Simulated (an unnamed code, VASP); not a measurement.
# Cross-check of FeBiO3 between VASP and the unnamed code

Aim: how closely do two programs agree when they are given the same cell, functional and k mesh? The cell is taken from a series of runs on this material, whose earlier steps may have relaxed or scaled it; both programs get it as it stands.

Main program and level: unnamed code; plane waves, with VASP 6.6.1 beside it; dielectric response at PBEsol, DFT+U and single point at PBEsol, DFT+U.

## Step 1: Set-up

It takes space group R3c (No. 161, trigonal). Conventional cell: a = 5.588 Å, b = 5.588 Å, c = 13.867 Å, α = 90.00°, β = 90.00°, γ = 120.00°. Bi has 6 O at 2.31 to 2.52 Å nearest. Nearest to Fe lie 6 O at 1.94 to 2.12 Å. Nearest to O lie 2 Fe at 1.94 to 2.12 Å and 2 Bi at 2.31 to 2.52 Å. Farther neighbours and most contacts between anions are not listed.

## Step 2: unnamed code: dielectric response, PBEsol, DFT+U

The unnamed code runs on its NC files.

The response to a field tests empty states and converges slowly with the mesh.

Input file input.yaml:

```yaml
crystal:
  lattice:
    - [2.7938, 1.6130011821, 4.6223333333]
    - [-2.7938, 1.6130011821, 4.6223333333]
    - [0.0, -3.2260023641, 4.6223333333]
  atoms:
    - { symbol: Bi, position: [0.5, 0.5, 0.5] }
    - { symbol: Bi, position: [0.0, 0.0, 0.0] }
    - { symbol: Fe, position: [0.2788, 0.2788, 0.2788], spin: 3.0 }
    - { symbol: Fe, position: [0.7788, 0.7788, 0.7788], spin: -3.0 }
    - { symbol: O, position: [0.5577, 0.1027, 0.9767] }
    - { symbol: O, position: [0.1027, 0.9767, 0.5577] }
    - { symbol: O, position: [0.9767, 0.5577, 0.1027] }
    - { symbol: O, position: [0.0577, 0.4767, 0.6027] }
    - { symbol: O, position: [0.6027, 0.0577, 0.4767] }
    - { symbol: O, position: [0.4767, 0.6027, 0.0577] }
magnetization:
  spin_polarized: true
kpoints:
  mp_grid: { grid: [5, 5, 5] }
scf:
  occupations: { method: fixed }
hamiltonian:
  xc: pbesol
  pseudopotentials: { kind: nc }
  hubbard: [{ species: Fe, l: d, u_eff: 5.3 }]
dielectric: {}
```

Started as:

```console
dft run input.yaml --threads 4 --pin off --max-ram 16384MiB --backend cpu --events-out ev --progress --plain --runs-dir out
```

Numbers of over 12 decimals in the logs are rounded to 6 here.

What it wrote:

```text
Engine: dft, x86_64-unknown-linux-gnu
Pseudopotentials: kind: nc
Pseudopotential: Bi, nc, valence charge 15, recommended cutoff 897.975746 eV (normal), Bi.nc.paw (PseudoDojo's, or run here from an input of PseudoDojo's: the run reads no file of this project's for it)
Pseudopotential: Fe, nc, valence charge 16, recommended cutoff 1224.512381 eV (normal), Fe.nc.paw (PseudoDojo's, or run here from an input of PseudoDojo's: the run reads no file of this project's for it)
Pseudopotential: O, nc, valence charge 6, recommended cutoff 1142.878222 eV (normal), O.nc.paw (PseudoDojo's, or run here from an input of PseudoDojo's: the run reads no file of this project's for it)
Functional definition: PBEsol
  exchange = pbesol_x
  correlation = pbesol_c
Crystal: 10 atoms, lattice volume = 124.981 Å³
Basis set: ecut = 1224.512381 eV, 12135 PW (Γ), exchange–correlation on 144×144×144 points (8 copies of the dense FFT grid, shifted against one another)
Bands: 63, of which v1, the nominal top of the filled ones, is band 49 counted from 1 (48 counted from 0)
Symmetry: 3 space group operations
Space group: R3 (ITA 146), of the structure as read, at distance tolerance 5.0e-5 Å
Magnetic group: BNS 161.71 (UNI 1301), of the structure as read, at distance tolerance 5.0e-5 Å
k-points: 23 of 125 (time reversal used)
Non-local potential: Bi, projectors of the file, l = 0: 2, l = 1: 2, l = 2: 2, l = 3: 2
Non-local potential: Fe, projectors of the file, l = 0: 2, l = 1: 2, l = 2: 2
Non-local potential: O, projectors of the file, l = 0: 2, l = 1: 2, l = 2: 1
Initial density: superposition of atomic densities (chi_scale 0.1, normalization cell, long waves kept (reshape's long-wave potential 0.01 eV rms))
Starting moments: Σ|m| = 6 μB on 2 of 10 sites
Starting magnetic order: altermagnet, g-wave, bulk spin-momentum locking; spin-degenerate planes through Γ normal to [0 1 -1], [1 -1 0], [1 0 -1] of the run's lattice
Initial wavefunctions: pseudopotential atomic-orbital guess
Functional: x = pbesol(κ = 0.804, μ = 0.123457), c = pbesol(β = 0.046)
SCF 1 converged in 16 iterations: F = -13946.813311 eV  dr2 = 4.43e-8
a single point of the input's cell can leave the moments in the input for a lower state (scf.lower_state_search): this run first made a single point of its cell. This run's own SCFs start from the density of the state that the single point found, with the moments in the input. The single point stayed on the moments in the input.
k-points: 63 of 125 (irreducible under 1 space group operation, time reversal used)
Initial density: read from a saved state, or passed on in memory by an earlier SCF of this step, an earlier step, the calling program or the single point that the run made first
Stability of the state it starts from, as read at its close in the collinear treatment: not read negative (Ritz values of 1 − χ₀K, real part plus size of imaginary part, from 0.68 to 0.92, by its mixing steps under the symmetry group of the SCF that read it); its run was given moments
Starting moments: Σ|m| = 6 μB on 2 of 10 sites; this step starts from the density that it was given
iter 1 solved again at ethr=2.30e-7 eV; its pass at ethr=3.10e-3 eV (dr2=2.25e-4 eV) is discarded
SCF iter   1: F=—  HF=-13946.812736 eV  |F-HF|=—  |Δ(HF+E_count)|=         —  Δρ=4.87e-6 (↑4.87e-6 ↓4.79e-6)  dr2=5.29e-8  dr2_m=1.37e-8  M=0.000 μB ∫|m|=8.891 μB  β_m=0.30  ethr=2.30e-7  ⟨swp⟩=4.1  Hψ=48301  notcnv=0  defer=1512
eigensolver tolerance schedule: the retry pair's looser diagonalisation over-reported the residual by 4258.90 of it (diagonalisation noise at 0.46 of the residual, at the tolerance the schedule requests for it); recorded, not acted on — ethr = c·dr2/N_el stays at c = 1.0e-1
preconditioner: auto → Resta (q_TF=auto, 2.620 Å⁻¹)  ε∞=4.7  [insulator: Δε(μ)=2.645 eV  Ē_g=15.704 eV  n_scr=32 (ndim 8)  ℏωp=30.1 eV  f_vac=0.000  ε∞_Penn≈4.7]
spin=Collinear: Resta preconditioning applied to the charge; magnetization (m = ρ↑ − ρ↓) channel mixes plain (no charge-response kernel on spin).
SCF iter   2: F=—  HF=-13946.813311 eV  |F-HF|=—  |Δ(HF+E_count)|=   5.75e-4  Δρ=2.83e-6 (↑2.83e-6 ↓2.82e-6)  dr2=1.27e-8  dr2_m=4.17e-9  M=0.000 μB ∫|m|=8.891 μB  β_m=0.41  ethr=5.40e-11  ⟨swp⟩=4.0  Hψ=23869  notcnv=0  defer=1469
SCF iter   3: F=—  HF=-13946.813311 eV  |F-HF|=—  |Δ(HF+E_count)|=   2.41e-9  Δρ=1.66e-6 (↑1.66e-6 ↓1.66e-6)  dr2=3.03e-9  dr2_m=1.90e-9  M=0.000 μB ∫|m|=8.891 μB  β_m=0.51  ethr=1.30e-11  ⟨swp⟩=2.0  Hψ=10707  notcnv=0  defer=1469
SCF iter   4: F=—  HF=-13946.813311 eV  |F-HF|=—  |Δ(HF+E_count)|=   2.79e-9  Δρ=7.62e-7 (↑7.62e-7 ↓7.54e-7)  dr2=6.17e-10  dr2_m=3.49e-10  M=0.000 μB ∫|m|=8.891 μB  β_m=0.76  ethr=3.09e-12  ⟨swp⟩=2.0  Hψ=12473  notcnv=0  defer=1469
SCF iter   5: F=-13946.813311 eV  HF=-13946.813311 eV  |F-HF|=5.46e-11  |Δ(HF+E_count)|=  5.88e-10  Δρ=1.79e-7 (↑1.75e-7 ↓1.79e-7)  dr2=7.65e-11  dr2_m=4.22e-12  M=0.000 μB ∫|m|=8.891 μB  ethr=1.00e-12  ⟨swp⟩=10.3  Hψ=40223  notcnv=0
SCF 2 converged in 5 iterations: F = -13946.813311 eV  dr2 = 7.65e-11
NSCF: frozen V_eff on 13 k-points
DFPT response loops at Γ: preconditioner auto → Resta (q_TF=auto, 2.620 Å⁻¹)  ε∞=4.8 (no band partly filled); β = 1.00, the filter's whole step (`scf.mixing.beta` (0.30) is not read by the response loops at its default; to damp them type it under 1.00, their step now; it binds the ground state too); Broyden in place of MSR1
WARN: field response: ε∞, Z* and everything formed from them stand on the 5×5×5 k-mesh, whose period is 17.36 times the interband length at k = (0.2000, -0.4000, -0.4000) (spin ↓), direct gap 2.900 eV, 14 or more, which is no proof that they serve; for the points inside a basis there was no room: the run's memory limit does not hold the making of the basis
SCF converged after 5 iterations
Magnetization: 0.0000 μB (49.0000 up, 49.0000 down)
Absolute magnetization: 8.8908 μB (∫|ρ↑−ρ↓|)
Spin contamination: 4.7983 ħ² per cell (⟨S²⟩ above its minimum at these occupations)
Per-site moments (μB) at R_I (Å): [(-0.000834653, 0.954610), (0.000834651, 0.954610), (3.848858, 0.800405), (-3.848858, 0.800405), (0.043604, 0.800405), (0.043604, 0.800405), (0.043604, 0.800405), (-0.043604, 0.800405), (-0.043604, 0.800405), (-0.043604, 0.800405)]
Free energy (F): -13946.813311 eV
Harris-Foulkes:  -13946.813311 eV  (|F-HF|=5.46e-11)
Internal energy: -13946.813311 eV  (E = F + TS)
E sigma→0 (E₀):  -13946.813311 eV
Fermi energy:    10.824603 eV
--- Per-component energies (eV) ---
  E_band       = -782.093158
  E_kinetic    = 7050.608440
  E_local      = -11058.567874  (includes V_loc(G=0)·N_el)
  E_nonlocal   = -1643.323213
  E_hartree    = 3648.228595
  E_xc         = -2787.336427
  E_vxc        = -2403.790155  (∫ρ·V_xc dr)
  E_hubbard    = 3.614923  (on-site DFT+U / exact-exchange correction)
  E_vhub       = -23.477027  (the Hubbard potential's part of the band-sum identity)
  E_ewald      = -9160.037755
  E_smearing   = -0.000000  (= −TS)
  E_closure    = -0.000000  (closes the sum)
  Σ components = -13946.813311   (vs F -13946.813311, Δ=0.00e0)
--- Band table (eV; the first three rows and the last of 126) ---
  k-point 0 ↑: bands = [... 45 lower, 9.9787, 10.1593, 10.1593, 10.4061, 13.6644, 13.6644, 13.6841, 14.6922, ... 10 higher]
  k-point 1 ↑: bands = [... 45 lower, 10.0503, 10.2537, 10.3409, 10.6036, 13.6444, 13.6998, 13.7564, 14.5239, ... 10 higher]
  k-point 2 ↑: bands = [... 45 lower, 10.0015, 10.2321, 10.4295, 10.6608, 13.5748, 13.7050, 13.8631, 14.2442, ... 10 higher]
  k-point 62 ↓: bands = [... 45 lower, 9.8128, 10.2462, 10.4051, 10.6546, 13.6553, 13.6861, 13.8634, 14.1707, ... 10 higher]
Occupation matrices written to <dir>
--- Dielectric response (ions clamped): 2 representative field directions + reference, on 63 of 125 k-points (Σ response iterations 22) ---
  k mesh reduced under 1 symmetry operation, with k and −k counted as one. Each operation leaves every solved perturbation unchanged. A smaller set is not considered because the run solves the response to a homogeneous field
  ε∞ (high-frequency dielectric tensor):
        7.682822    -0.000000     0.000000
        0.000000     7.682822    -0.000000
       -0.000000    -0.000000     6.913226
  Born effective charges Z* (e; rows j = field, columns β = displacement):
    site 0:
         4.87907   -0.24197    0.00000
         0.24197    4.87907   -0.00000
        -0.00000   -0.00000    4.35090
    site 1:
         4.87907    0.24197   -0.00000
        -0.24197    4.87907   -0.00000
         0.00000   -0.00000    4.35090
    site 2:
         4.05738   -0.10435    0.00000
         0.10435    4.05738   -0.00000
        -0.00000   -0.00000    3.53168
    site 3:
         4.05738    0.10435   -0.00000
        -0.10435    4.05738   -0.00000
         0.00000   -0.00000    3.53168
    site 4:
        -3.26613   -0.40605   -0.16767
        -0.19700   -2.69151    0.60079
        -0.08087    0.67507   -2.62753
    site 5:
        -2.57404   -0.20258    0.60413
         0.00647   -3.38360   -0.15518
         0.62506   -0.26750   -2.62753
    site 6:
        -3.09629    0.29505   -0.43646
         0.50410   -2.86135   -0.44560
        -0.54419   -0.40757   -2.62753
    site 7:
        -3.09629   -0.29505    0.43646
        -0.50410   -2.86135   -0.44560
         0.54419   -0.40757   -2.62753
    site 8:
        -3.26613    0.40605    0.16767
         0.19700   -2.69151    0.60079
         0.08087    0.67507   -2.62753
    site 9:
        -2.57404    0.20258   -0.60413
        -0.00647   -3.38360   -0.15518
        -0.62506   -0.26750   -2.62753
  Z* charge neutrality: 1.185e-4 e pre-enforcement
  k-mesh period / interband length: 28.2 Å / 1.62 Å = 17.36 at k = (0.2000, -0.4000, -0.4000) (spin ↓), direct gap 2.900 eV — 14 or more, which is no proof of convergence
```

Wall time 15 min (4 threads of Intel Xeon Platinum 8488C (Sapphire Rapids), shared host); peak memory 11 GiB.

(Part 1 of 3 ends here.)

[Lines on the potential files, build, host, timing and source positions are cut from VASP's logs without a mark.]

[Logs are printed without paths, hosts, clocks, repeated set-up lines and the standing remarks that a program may print on its own settings, such as how far it seeks lower states.]

[Hosts, paths, dates, database ids (printed as entryN), source tags and the programs' standing remarks are cut or masked in the printed files.]
